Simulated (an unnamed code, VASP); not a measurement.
# Cross-check of ZrRu between VASP and the unnamed code, part 2 of 2

One calculation is typed for both programs; each brings its own data sets. How far apart do they land? The cell is taken from a series of runs on this material, whose earlier steps may have relaxed, scaled, displaced or heated it; both programs get it as it stands.

VASP 6.6.1 and the unnamed code.

So far: The structure; VASP: zone-centre phonons, PBEsol.

## (3) the unnamed code: zone-centre phonons, PBEsol

Level of this step: the unnamed code beside VASP: Kohn-Sham DFT, plane waves, PBEsol (unnamed code).

The unnamed code runs on its PAW soft_1 files.

The same cell, functional, mesh and smearing now go to the unnamed code, which takes its cutoff from its data sets.

Input file input.yaml:

```yaml
crystal:
  lattice:
    - [3.2326499095, 0.0, 0.0]
    - [0.0, 3.2326499095, 0.0]
    - [0.0, 0.0, 3.2326499095]
  atoms:
    - { symbol: Zr, position: [0.5, 0.5, 0.5] }
    - { symbol: Ru, position: [0.0, 0.0, 0.0] }
kpoints:
  mp_grid: { grid: [16, 16, 16] }
hamiltonian:
  xc: pbesol
  pseudopotentials: { kind: paw, paw: { folder: soft_1 }, xc_functional: pbe }
scf:
  occupations: { method: fermi_dirac, width: 0.1 }
output:
  eigenvalues: true
phonons:
  method: dfpt
  qpoints:
    - [0, 0, 0]
    - [0.0, 0.0625, 0.0]
    - [0.0, 0.1875, 0.0]
    - [0.0, 0.3125, 0.0]
    - [0.0, 0.4375, 0.0]
```

Launch:

```bash
dft run input.yaml --threads 4 --pin off --max-ram 12288MiB --backend cpu --events-out ev --progress --plain --runs-dir out
```

Numbers of over 12 decimals in the logs are rounded to 6 here.

Log:

```text
Engine: dft, aarch64-unknown-linux-gnu
Pseudopotentials: kind: paw
Pseudopotential: Zr, paw, valence charge 12, recommended cutoff 420 eV (normal), soft_1/Zr.paw
Pseudopotential: Ru, paw, valence charge 16, recommended cutoff 420 eV (normal), soft_1/Ru.paw
Functional definition: PBEsol
  exchange = pbesol_x
  correlation = pbesol_c
Crystal: 2 atoms, lattice volume = 33.781 Å³
Basis set: ecut = 420 eV, 691 PW (Γ), exchange–correlation on 48×48×48 points (8 copies of the dense FFT grid, shifted against one another)
Bands: 18, of which v1, the nominal top of the filled ones, is band 14 counted from 1 (13 counted from 0)
Symmetry: 48 space group operations
k-points: 165 of 4096
Non-local potential: Zr, projectors of the file, l = 0: 3, l = 1: 2, l = 2: 2, l = 3: 1
Non-local potential: Ru, projectors of the file, l = 0: 3, l = 1: 2, l = 2: 2, l = 3: 1
PAW form: soft (Blöchl's): semilocal exchange-correlation on the pseudo side does not see the compensation charge
PAW frozen core: Zr, regenerated for the run's functional, and the local potential with it (the file was generated under x = pbe(κ = 0.804, μ = 0.219515), c = pbe(β = 0.066725))
PAW frozen core: Ru, regenerated for the run's functional, and the local potential with it (the file was generated under x = pbe(κ = 0.804, μ = 0.219515), c = pbe(β = 0.066725))
PAW one-centre angular grid: Zr, 590 points (default); XC on 64 Gauss nodes
PAW one-centre angular grid: Ru, 590 points (default); XC on 64 Gauss nodes
Initial density: superposition of atomic densities (chi_scale 0.1, normalization cell, long waves kept (reshape's long-wave potential 0.00 eV rms))
Initial wavefunctions: pseudopotential atomic-orbital guess
Functional: x = pbesol(κ = 0.804, μ = 0.123457), c = pbesol(β = 0.046)
SCF iter   1: F=—  HF=-9951.632532 eV  |F-HF|=—  |Δ(HF+E_count)|=         —  Δρ=2.67e-1  dr2=4.22e1  ethr=3.10e-3  ⟨swp⟩=4.7  Hψ=12169  notcnv=0
preconditioner: auto → none  [metal: Δε(μ)=0.011 eV  Ē_g=4.785 eV  σ=0.100 eV  W_gap=0.03  n_scr=6 (ndim 8)  ℏωp=22.1 eV  f_vac=0.000  D(μ)=1.13/eV (n_scr^D=6)  sad-step TF]
SCF iter   2: F=—  HF=-9948.933189 eV  |F-HF|=—  |Δ(HF+E_count)|=    2.70e0  Δρ=1.85e-1  dr2=2.14e1  ethr=3.10e-3  ⟨swp⟩=2.2  Hψ=6666  notcnv=0
SCF iter   3: F=—  HF=-9946.508186 eV  |F-HF|=—  |Δ(HF+E_count)|=    2.43e0  Δρ=2.32e-2  dr2=1.77e-1  ethr=3.10e-3  ⟨swp⟩=3.3  Hψ=6951  notcnv=0
SCF iter   4: F=—  HF=-9946.490403 eV  |F-HF|=—  |Δ(HF+E_count)|=   1.78e-2  Δρ=4.60e-3  dr2=7.94e-3  ethr=6.31e-4  ⟨swp⟩=1.1  Hψ=4211  notcnv=0
SCF iter   5: F=—  HF=-9946.489328 eV  |F-HF|=—  |Δ(HF+E_count)|=   1.07e-3  Δρ=8.43e-4  dr2=1.65e-4  ethr=2.83e-5  ⟨swp⟩=2.2  Hψ=4545  notcnv=0
SCF iter   6: F=—  HF=-9946.489281 eV  |F-HF|=—  |Δ(HF+E_count)|=   4.71e-5  Δρ=1.59e-4  dr2=6.87e-6  ethr=5.88e-7  ⟨swp⟩=2.0  Hψ=5059  notcnv=0
SCF iter   7: F=—  HF=-9946.489280 eV  |F-HF|=—  |Δ(HF+E_count)|=   1.13e-6  Δρ=4.17e-5  dr2=3.98e-7  ethr=2.45e-8  ⟨swp⟩=2.8  Hψ=5628  notcnv=0
SCF iter   8: F=—  HF=-9946.489279 eV  |F-HF|=—  |Δ(HF+E_count)|=   1.41e-6  Δρ=8.50e-6  dr2=1.98e-8  ethr=1.42e-9  ⟨swp⟩=2.0  Hψ=4886  notcnv=0
SCF iter   9: F=—  HF=-9946.489279 eV  |F-HF|=—  |Δ(HF+E_count)|=   3.17e-9  Δρ=1.09e-6  dr2=3.79e-10  ethr=7.06e-11  ⟨swp⟩=2.7  Hψ=4894  notcnv=0
SCF iter  10: F=-9946.489279 eV  HF=-9946.489279 eV  |F-HF|=3.64e-12  |Δ(HF+E_count)|=  5.82e-11  Δρ=9.28e-8  dr2=1.92e-12  ethr=1.00e-12  ⟨swp⟩=3.5  Hψ=14091  notcnv=0
SCF 1 converged in 10 iterations: F = -9946.489279 eV  dr2 = 1.92e-12
  greatest PAW one-centre occupation: 1.000 electrons in one spin orbital (limit 2), on the Ru atom at site 1 (counted from 0), in its partial waves of l = 0
NSCF: frozen V_eff on 165 k-points
NSCF: frozen V_eff on 405 k-points
DFPT response loops at q = (0, 0, 0) (fractional): preconditioner auto → Kerker (q_TF=auto, 2.644 Å⁻¹) (partly filled bands, converged f_vac=0.000); β = 1.00, the filter's whole step (`scf.mixing.beta` (0.50) is not read by the response loops under this deck's `scf.mixing.preconditioner`; to damp them name `kerker` or `kerker_dos`, under which they read `scf.mixing.beta`, and type it under 1.00, their step now; both keys bind the ground state too); Broyden in place of MSR1
NSCF: frozen V_eff on 2592 k-points
DFPT response loops at q = (0, 0.0625, 0) (fractional): mixed as the last ones told, above
NSCF: frozen V_eff on 2592 k-points
DFPT response loops at q = (0, 0.1875, 0) (fractional): mixed as the last ones told, above
NSCF: frozen V_eff on 2592 k-points
DFPT response loops at q = (0, 0.3125, 0) (fractional): mixed as the last ones told, above
NSCF: frozen V_eff on 2592 k-points
DFPT response loops at q = (0, 0.4375, 0) (fractional): mixed as the last ones told, above
SCF converged after 10 iterations
Free energy (F): -9946.489279 eV
Harris-Foulkes:  -9946.489279 eV  (|F-HF|=3.64e-12)
Internal energy: -9946.467940 eV  (E = F + TS)
E sigma→0 (E₀):  -9946.478609 eV
Entropy (-TS):   -0.021339 eV (-10.669 meV/atom)
Fermi energy:    19.071884 eV
--- Per-component energies (eV) ---
  E_band       = -157.802052
  E_kinetic    = 778.339968
  E_local      = -2012.812443  (includes V_loc(G=0)·N_el)
  E_nonlocal   = 493.017774
  E_hartree    = 682.732037
  E_xc         = -323.739798
  E_vxc        = -398.196176  (∫ρ·V_xc dr)
  E_paw        = -6350.853001  (= ΣΔE_a)
  E_vpaw       = -383.615913  (= ΣTr[D̂ρ^β])
  E_aug_tail   = 0.000601  (compensation charges beyond the density's cutoff)
  E_ewald      = -3213.572097
  E_core_change = 0.419018  (= ΣΔE_core)
  E_smearing   = -0.021339  (= −TS)
  E_closure    = 0.000000  (closes the sum)
  Σ components = -9946.489279   (vs F -9946.489279, Δ=0.00e0)
--- Band table (eV; the first three rows and the last of 165) ---
  k-point 0: bands = [... 10 lower, 14.1201, 17.4267, 17.4267, 17.4267, 20.8962, 20.8962, 24.0659, 24.0659]
  k-point 1: bands = [... 10 lower, 14.1879, 17.4185, 17.4185, 17.4496, 20.8004, 20.9314, 23.7609, 23.7609]
  k-point 2: bands = [... 10 lower, 14.3830, 17.3971, 17.3971, 17.5165, 20.5264, 21.0278, 23.0914, 23.0914]
  k-point 164: bands = [... 10 lower, 16.3631, 17.1069, 17.1069, 17.1069, 19.1871, 19.1871, 24.4543, 24.4543]
--- Phonons (Γ-DFPT): 2 representative perturbations + reference (Σ response iterations 6) ---
  ASR residual: 5.554e-4 → 0.000e0 eV/Å²; symmetrization residual: 2.170e-6 eV/Å²
  ASR residual per site (eV/Å²): 2.94e-4 5.55e-4
  Γ frequencies (cm⁻¹): 0.00 0.00 0.00 189.75 189.75 189.75
  non-analytic LO–TO correction: not included (Born effective charges unavailable; polar crystals: no LO–TO splitting at Γ)
--- Phonons (arbitrary-q DFPT): 5 explicit q-points ---
  q = [0, 0, 0] (of the zone-centre solve; hermiticity 6.83e-7, symmetrization 6.38e-13): 0.00 0.00 0.00 189.75 189.75 189.75
  q = [0, 0.0625, 0] (4 solved perturbations in 4032 linear systems a pass and spin channel, the states on 1296 of 4096 k-point pairs; hermiticity 1.54e-6, symmetrization 2.70e-11): 17.25 17.25 38.88 189.08 189.08 194.41
  q = [0, 0.1875, 0] (4 solved perturbations in 4032 linear systems a pass and spin channel, the states on 1296 of 4096 k-point pairs; hermiticity 2.89e-6, symmetrization 1.51e-11): 51.13 51.13 109.01 183.45 183.45 214.94
  q = [0, 0.3125, 0] (4 solved perturbations in 4032 linear systems a pass and spin channel, the states on 1296 of 4096 k-point pairs; hermiticity 9.82e-7, symmetrization 4.51e-11): 83.64 83.64 158.87 171.29 171.29 245.57
  q = [0, 0.4375, 0] (4 solved perturbations in 4032 linear systems a pass and spin channel, the states on 1296 of 4096 k-point pairs; hermiticity 8.61e-7, symmetrization 8.32e-12): 107.59 107.59 157.96 157.96 183.74 273.90
  sum rule: each row above includes the acoustic sum rule's correction from the zone centre's row sums; it moved no ω² by more than (1.22 cm⁻¹)²
```

It took 3.9 min on 4 threads of Arm Neoverse V1, shared host; peak memory 2 GiB.

In the SCF lines HF is the Harris–Foulkes energy and dr2 the Hartree energy of the density residual, in eV; the loop may stop once dr2 is under the threshold and the program's other checks hold. Hψ counts applications of the Hamiltonian.

## (4) Comparison

Known differences besides the potentials themselves: the data sets hold 28 valence electrons in the unnamed code (on its PAW soft_1 files) and 26 in VASP; the cutoff is 420 eV in the unnamed code and 500 eV in VASP; the unnamed code makes its cores anew for this functional, VASP keeps those of its PBE data sets. Total energies have different zeros and are not compared.

The two programs side by side:

```csv
quantity,unnamed code,VASP,difference
optical mode 1 to 3 (cm⁻¹),189.8,191.1,-0.71 %
```

Modes are paired by rising frequency, not by their patterns, so a pair may set unlike modes beside each other; they are those without the splitting of longitudinal modes.

## (5) Summary of results

- r.m.s. difference of the optical zone-centre modes, each program's sorted by frequency (zone-centre phonons, PBEsol): 1.4 cm⁻¹
- difference in optical mode 1 to 3 (zone-centre phonons, PBEsol): -0.7 %

**Reading.** The r.m.s. difference of the optical zone-centre modes, each program's sorted by frequency is 1.4 cm⁻¹ (zone-centre phonons, PBEsol). The data sets hold unlike numbers of valence electrons (28 in the unnamed code and 26 in VASP), so part of the differences may come from the potentials. Among the rows given in per cent, the largest difference of the zone-centre phonons, PBEsol pair is in optical mode 1 to 3, -0.7 %. 1 further pair of this series is not shown here. How closely two codes agree says nothing of how well the functional describes the real material.

[Lines on the potential files, build, host, timing and source positions are cut from VASP's logs without a mark.]

[Logs are printed without paths, hosts, clocks, repeated set-up lines and the standing remarks that a program may print on its own settings, such as how far it seeks lower states.]

[Hosts, paths, dates, database ids (printed as entryN), source tags and the programs' standing remarks are cut or masked in the printed files.]

[VASP runs that did not converge can be left out without a line of their own.]
